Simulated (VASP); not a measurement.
**A VASP study of Sr3Cr2O8 (AM05 + U): structure first, properties next**

Aim: relax Sr3Cr2O8 with AM05 + U, compute its properties on that cell and hold them against experiment. The steps: full relaxation (AM05 + U), single point with fields (AM05 + U), bands along the symmetry lines (AM05 + U) and density of states (AM05 + U). The start is a cell from a database of measured crystal structures.

Method: AM05, DFT+U (Cr d 4 eV), spin-polarised from a ferromagnetic start; plane waves and PAW (Sr_sv, Cr_pv, O), in VASP 6.6.1.

**What experiment says.**

“Orbital ordering promotes weakly-interacting S=1/2 dimers in the triangular lattice compound Sr3Cr2O8” (2008, arxiv:0807.0877) reports for Sr3Cr2O8, rhombohedral high-temperature phase, by neutron powder diffraction, Rietveld (solid state reaction in air, quenched, 295 K): lattice constant a (a, hexagonal setting) 5.57218 ± 5e-05 Å [room-temperature average structure with anomalously large apical-oxygen displacement …]; lattice constant c (c, hexagonal setting) 20.1703 ± 0.0003 Å [room-temperature average structure with anomalously large apical-oxygen displacement …].

**1. Set-up**

Before any relaxation, the start is as follows. Symmetry: R-3m, No. 166, trigonal system. Conventional cell: a = 5.562 Å, b = 5.562 Å, c = 20.221 Å, α = 90.00°, β = 90.00°, γ = 120.00°. Nearest to Sr lie 6 O at 2.61 Å. Sr has 10 O at 2.43 to 2.84 Å nearest. Nearest to Cr lie 4 O at 1.66 to 1.75 Å. O has 1 Cr at 1.66 Å and 1 Sr at 2.43 Å nearest. Nearest to O lie 1 Cr at 1.75 Å and 4 Sr at 2.57 to 2.84 Å. Farther neighbours and most contacts between anions are not listed.

As a file:

```cif
data_structure
_symmetry_space_group_name_H-M 'P 1'
_symmetry_Int_Tables_number 1
_cell_length_a 7.4662
_cell_length_b 7.4662
_cell_length_c 7.4662
_cell_angle_alpha 43.737
_cell_angle_beta 43.737
_cell_angle_gamma 43.737
_cell_volume 180.58
loop_
_atom_site_label
_atom_site_type_symbol
_atom_site_fract_x
_atom_site_fract_y
_atom_site_fract_z
_atom_site_occupancy
Sr1 Sr 0.00000 0.00000 0.00000 1
Sr2 Sr 0.20300 0.20300 0.20300 1
Sr3 Sr 0.79700 0.79700 0.79700 1
Cr4 Cr 0.40500 0.40500 0.40500 1
Cr5 Cr 0.59500 0.59500 0.59500 1
O6 O 0.32300 0.32300 0.32300 1
O7 O 0.67700 0.67700 0.67700 1
O8 O 0.73300 0.22500 0.73300 1
O9 O 0.73300 0.73300 0.22500 1
O10 O 0.22500 0.73300 0.73300 1
O11 O 0.26700 0.77500 0.26700 1
O12 O 0.77500 0.26700 0.26700 1
O13 O 0.26700 0.26700 0.77500 1
```

**2. Full relaxation (AM05 + U)**

The start need not lie at this functional's minimum. ISIF = 3 frees volume, shape and positions, and EDIFFG sets the threshold on forces and stress at which the search stops. AM05 is built from the electron gas and the surface model, and does well on lattice constants. A Hubbard U penalises fractional filling of the localised shell, which semilocal functionals favour.

Contents of INCAR:

```
SYSTEM = Sr3Cr2O8
PREC = Accurate
ENCUT = 520
EDIFF = 1E-06
NELM = 100
ISMEAR = 0
SIGMA = 0.05
LREAL = .FALSE.
ALGO = Normal
GGA = AM
NBANDS = 74
ISPIN = 2
MAGMOM = 0 0 0 3 3 0 0 0 0 0 0 0 0
LDAU = .TRUE.
LDAUTYPE = 2
LDAUL = -1 2 -1
LDAUU = 0 4 0
LDAUJ = 0 0 0
LDAUPRINT = 1
LASPH = .TRUE.
LMAXMIX = 4
LORBIT = 11
LWAVE = .FALSE.
LCHARG = .FALSE.
KPAR = 8
IBRION = 2
NSW = 60
ISIF = 3
EDIFFG = -0.01
```

Contents of POSCAR:

```
Sr3Cr2O8
1.0
    2.7810000000      1.6056110986      6.7403300000
   -2.7810000000      1.6056110986      6.7403300000
    0.0000000000     -3.2112221972      6.7403300000
Sr Cr O
3 2 8
Direct
    0.0000000000      0.0000000000      0.0000000000
    0.2030000000      0.2030000000      0.2030000000
    0.7970000000      0.7970000000      0.7970000000
    0.4050000000      0.4050000000      0.4050000000
    0.5950000000      0.5950000000      0.5950000000
    0.3230000000      0.3230000000      0.3230000000
    0.6770000000      0.6770000000      0.6770000000
    0.7330000000      0.2250000000      0.7330000000
    0.7330000000      0.7330000000      0.2250000000
    0.2250000000      0.7330000000      0.7330000000
    0.2670000000      0.7750000000      0.2670000000
    0.7750000000      0.2670000000      0.2670000000
    0.2670000000      0.2670000000      0.7750000000
```

Contents of KPOINTS:

```
Automatic mesh
0
Gamma
6 6 6
0 0 0
```

The projector-augmented-wave data sets are Sr_sv, Cr_pv and O (PBE family, release 64).

Started as:

```
$ mpirun -np 8 vasp_std
```

Output:

```text
[banner, memory and clock lines left out]
running    8 mpi-ranks, on    1 nodes
 distrk:  each k-point on    1 cores,    8 groups
 distr:  one band on    1 cores,    1 groups

 POSCAR found type information on POSCAR SrCrO
 POSCAR found :  3 types and      13 ions
|                                                                             |
|           W    W    AA    RRRRR   N    N  II  N    N   GGGG   !!!           |
|           W    W   A  A   R    R  NN   N  II  NN   N  G    G  !!!           |
|           W    W  A    A  R    R  N N  N  II  N N  N  G       !!!           |
|           W WW W  AAAAAA  RRRRR   N  N N  II  N  N N  G  GGG   !            |
|           WW  WW  A    A  R   R   N   NN  II  N   NN  G    G                |
|           W    W  A    A  R    R  N    N  II  N    N   GGGG   !!!           |
|                                                                             |
|     For optimal performance we recommend to set                             |
|       NCORE = 2 up to number-of-cores-per-socket                            |
|     NCORE specifies how many cores store one orbital (NPAR=cpu/NCORE).      |
|     This setting can greatly improve the performance of VASP for DFT.       |
|     The default, NCORE=1 might be grossly inefficient on modern             |
|     multi-core architectures or massively parallel machines. Do your        |
|     Unfortunately you need to use the default for GW and RPA                |
|     calculations (for HF NCORE is supported but not extensively tested      |
|     yet).                                                                   |
|                                                                             |

|                                                                             |
|               ----> ADVICE to this user running VASP <----                  |
|                                                                             |
|     You enforced a specific xc type in the INCAR file but a different       |
|     [... a line on the potential file left out ...]
|     I HOPE YOU KNOW WHAT YOU ARE DOING!                                     |
|                                                                             |

 LDA part: xc-table for (Slater+PW92), standard interpolation
 POSCAR, INCAR and KPOINTS ok, starting setup
 FFT: planning ... GRIDC
 FFT: planning ... GRID_SOFT
 FFT: planning ... GRID
 WAVECAR not read
 entering main loop
       N       E                     dE             d eps       ncg     rms          rms(c)
DAV:   1     0.977878303238E+03    0.97788E+03   -0.53625E+04  9488   0.141E+03
DAV:   2    -0.224668988616E+02   -0.10003E+04   -0.94426E+03 10600   0.387E+02
DAV:   3    -0.110827534954E+03   -0.88361E+02   -0.87074E+02 12188   0.122E+02
DAV:   4    -0.113716373988E+03   -0.28888E+01   -0.28642E+01 14344   0.193E+01
DAV:   5    -0.113851460067E+03   -0.13509E+00   -0.13497E+00 14176   0.328E+00    0.657E+01
DAV:   6    -0.110895633633E+03    0.29558E+01   -0.20010E+02 12042   0.816E+01    0.628E+01
DAV:   7    -0.931371357067E+02    0.17758E+02   -0.14296E+02 10894   0.903E+01    0.309E+01
DAV:   8    -0.890700900317E+02    0.40670E+01   -0.17132E+01 11776   0.204E+01    0.111E+01
DAV:   9    -0.886200267790E+02    0.45006E+00   -0.16221E+00 14312   0.724E+00    0.669E+00
DAV:  10    -0.886440496504E+02   -0.24023E-01   -0.29825E-01 11854   0.254E+00    0.338E+00
DAV:  11    -0.886473898089E+02   -0.33402E-02   -0.12371E-01 11988   0.216E+00    0.932E-01
DAV:  12    -0.886458242727E+02    0.15655E-02   -0.18767E-02 12180   0.750E-01    0.500E-01
DAV:  13    -0.886452071835E+02    0.61709E-03   -0.20146E-03 14304   0.275E-01    0.266E-01
DAV:  14    -0.886452439926E+02   -0.36809E-04   -0.11571E-03 11748   0.216E-01    0.868E-02
DAV:  15    -0.886453447352E+02   -0.10074E-03   -0.23970E-04 11920   0.618E-02    0.402E-02
DAV:  16    -0.886453674767E+02   -0.22742E-04   -0.37636E-05 12374   0.308E-02    0.195E-02
DAV:  17    -0.886453735531E+02   -0.60764E-05   -0.86422E-06 11024   0.166E-02    0.115E-02
DAV:  18    -0.886453742541E+02   -0.70106E-06   -0.29059E-06  9692   0.103E-02
   1 F= -.88645374E+02 E0= -.88639499E+02  d E =-.886454E+02  mag=     2.0001
 curvature:   0.00 expect dE= 0.000E+00 dE for cont linesearch  0.000E+00
 trial: gam= 0.00000 g(F)=  0.907E+00 g(S)=  0.987E-01 ort = 0.000E+00 (trialstep = 0.100E+01)
 search vector abs. value=  0.101E+01
 bond charge predicted
       N       E                     dE             d eps       ncg     rms          rms(c)
DAV:   1    -0.859948463604E+02    0.26505E+01   -0.21836E+02 11822   0.125E+02    0.110E+01
DAV:   2    -0.881434380015E+02   -0.21486E+01   -0.26001E+01  9692   0.213E+01    0.716E+00
DAV:   3    -0.880987431671E+02    0.44695E-01   -0.11985E+00 12866   0.734E+00    0.706E+00
DAV:   4    -0.879717535425E+02    0.12699E+00   -0.42111E-01 12028   0.499E+00    0.172E+00
DAV:   5    -0.879669826758E+02    0.47709E-02   -0.10878E-01 13916   0.229E+00    0.130E+00
DAV:   6    -0.879678383220E+02   -0.85565E-03   -0.18811E-02 12544   0.753E-01    0.656E-01
DAV:   7    -0.879690380492E+02   -0.11997E-02   -0.62108E-03 12862   0.337E-01    0.312E-01
DAV:   8    -0.879690408826E+02   -0.28334E-05   -0.16148E-03 13166   0.173E-01    0.102E-01
DAV:   9    -0.879690741699E+02   -0.33287E-04   -0.24212E-04 11268   0.644E-02    0.627E-02
DAV:  10    -0.879690773148E+02   -0.31449E-05   -0.24117E-05 13668   0.282E-02    0.305E-02
DAV:  11    -0.879690826592E+02   -0.53444E-05   -0.11608E-05 13896   0.153E-02    0.126E-02
DAV:  12    -0.879690837888E+02   -0.11296E-05   -0.27857E-06  9128   0.778E-03    0.663E-03
DAV:  13    -0.879690836384E+02    0.15042E-06   -0.70591E-07  6216   0.425E-03
   2 F= -.87969084E+02 E0= -.87962125E+02  d E =0.676291E+00  mag=     2.0000
[... from here on, the cycles between the ionic steps are left out ...]
   3 F= -.88797142E+02 E0= -.88790587E+02  d E =-.151767E+00  mag=     2.0000
   4 F= -.88794421E+02 E0= -.88787828E+02  d E =0.272052E-02  mag=     2.0000
   5 F= -.88808362E+02 E0= -.88801785E+02  d E =-.112201E-01  mag=     2.0000
   6 F= -.88812643E+02 E0= -.88806055E+02  d E =-.428169E-02  mag=     2.0000
   7 F= -.88813039E+02 E0= -.88806449E+02  d E =-.467733E-02  mag=     2.0000
   8 F= -.88814949E+02 E0= -.88808301E+02  d E =-.190994E-02  mag=     2.0000
   9 F= -.88814949E+02 E0= -.88808301E+02  d E =-.190984E-02  mag=     2.0000
  10 F= -.88815386E+02 E0= -.88808735E+02  d E =-.436745E-03  mag=     2.0000
  11 F= -.88815475E+02 E0= -.88808824E+02  d E =-.526207E-03  mag=     2.0000
  12 F= -.88815446E+02 E0= -.88808792E+02  d E =-.496651E-03  mag=     2.0000
  13 F= -.88815498E+02 E0= -.88808846E+02  d E =-.548645E-03  mag=     2.0000
  14 F= -.88815826E+02 E0= -.88809181E+02  d E =-.328462E-03  mag=     2.0000
  15 F= -.88815755E+02 E0= -.88809130E+02  d E =-.257658E-03  mag=     2.0000
  16 F= -.88815938E+02 E0= -.88809303E+02  d E =-.440222E-03  mag=     2.0000
  17 F= -.88816085E+02 E0= -.88809446E+02  d E =-.147509E-03  mag=     2.0000
  18 F= -.88816090E+02 E0= -.88809452E+02  d E =-.152569E-03  mag=     2.0000
  19 F= -.88816277E+02 E0= -.88809646E+02  d E =-.186683E-03  mag=     2.0000
  20 F= -.88816439E+02 E0= -.88809827E+02  d E =-.348280E-03  mag=     2.0000
  21 F= -.88816431E+02 E0= -.88809831E+02  d E =0.766467E-05  mag=     2.0000
 trial-energy change:    0.000008  1 .order   -0.000001   -0.000114    0.000113
 step:   0.3908(harm=  0.4387)  dis= 0.00060  next Energy=   -88.816464 (dE=-0.249E-04)
 bond charge predicted
       N       E                     dE             d eps       ncg     rms          rms(c)
DAV:   1    -0.888164476286E+02   -0.16849E-04   -0.13387E-02 11664   0.946E-01    0.988E-02
DAV:   2    -0.888164827531E+02   -0.35125E-04   -0.10425E-03  9892   0.153E-01    0.490E-02
DAV:   3    -0.888164811719E+02    0.15812E-05   -0.11024E-04 11730   0.779E-02    0.677E-02
DAV:   4    -0.888164646622E+02    0.16510E-04   -0.31144E-05 12104   0.443E-02    0.223E-02
DAV:   5    -0.888164642093E+02    0.45293E-06   -0.47177E-06 12928   0.981E-03
  22 F= -.88816464E+02 E0= -.88809857E+02  d E =-.255618E-04  mag=     2.0000
 curvature:  -0.58 expect dE=-0.109E-04 dE for cont linesearch -0.139E-06
 trial: gam= 0.10991 g(F)=  0.111E-04 g(S)=  0.782E-05 ort =-0.919E-05 (trialstep = 0.776E+00)
 search vector abs. value=  0.211E-04
 reached required accuracy - stopping structural energy minimisation
```

It took 39 min on 8 MPI ranks of Intel Xeon Platinum 8488C (Sapphire Rapids), shared host; peak memory 8.2 GiB; 5.2 h of CPU time.

The logs omit lines about the potential files and the build; timing stands in the text.

(Part 1 of 4 ends here.)

[Lines on the potential files, build, host, timing and source positions are cut from VASP's logs without a mark.]

[Logs are printed without paths, hosts, clocks, repeated set-up lines and the standing remarks that a program may print on its own settings, such as how far it seeks lower states.]

[Hosts, paths, dates, database ids (printed as entryN), source tags and the programs' standing remarks are cut or masked in the printed files.]

[A measured line is paired with the nearest computed mode of its activity, which favours agreement.]

[In band tables of VASP the shares of atoms and orbitals are scaled to a sum of 1 inside the atoms' spheres.]
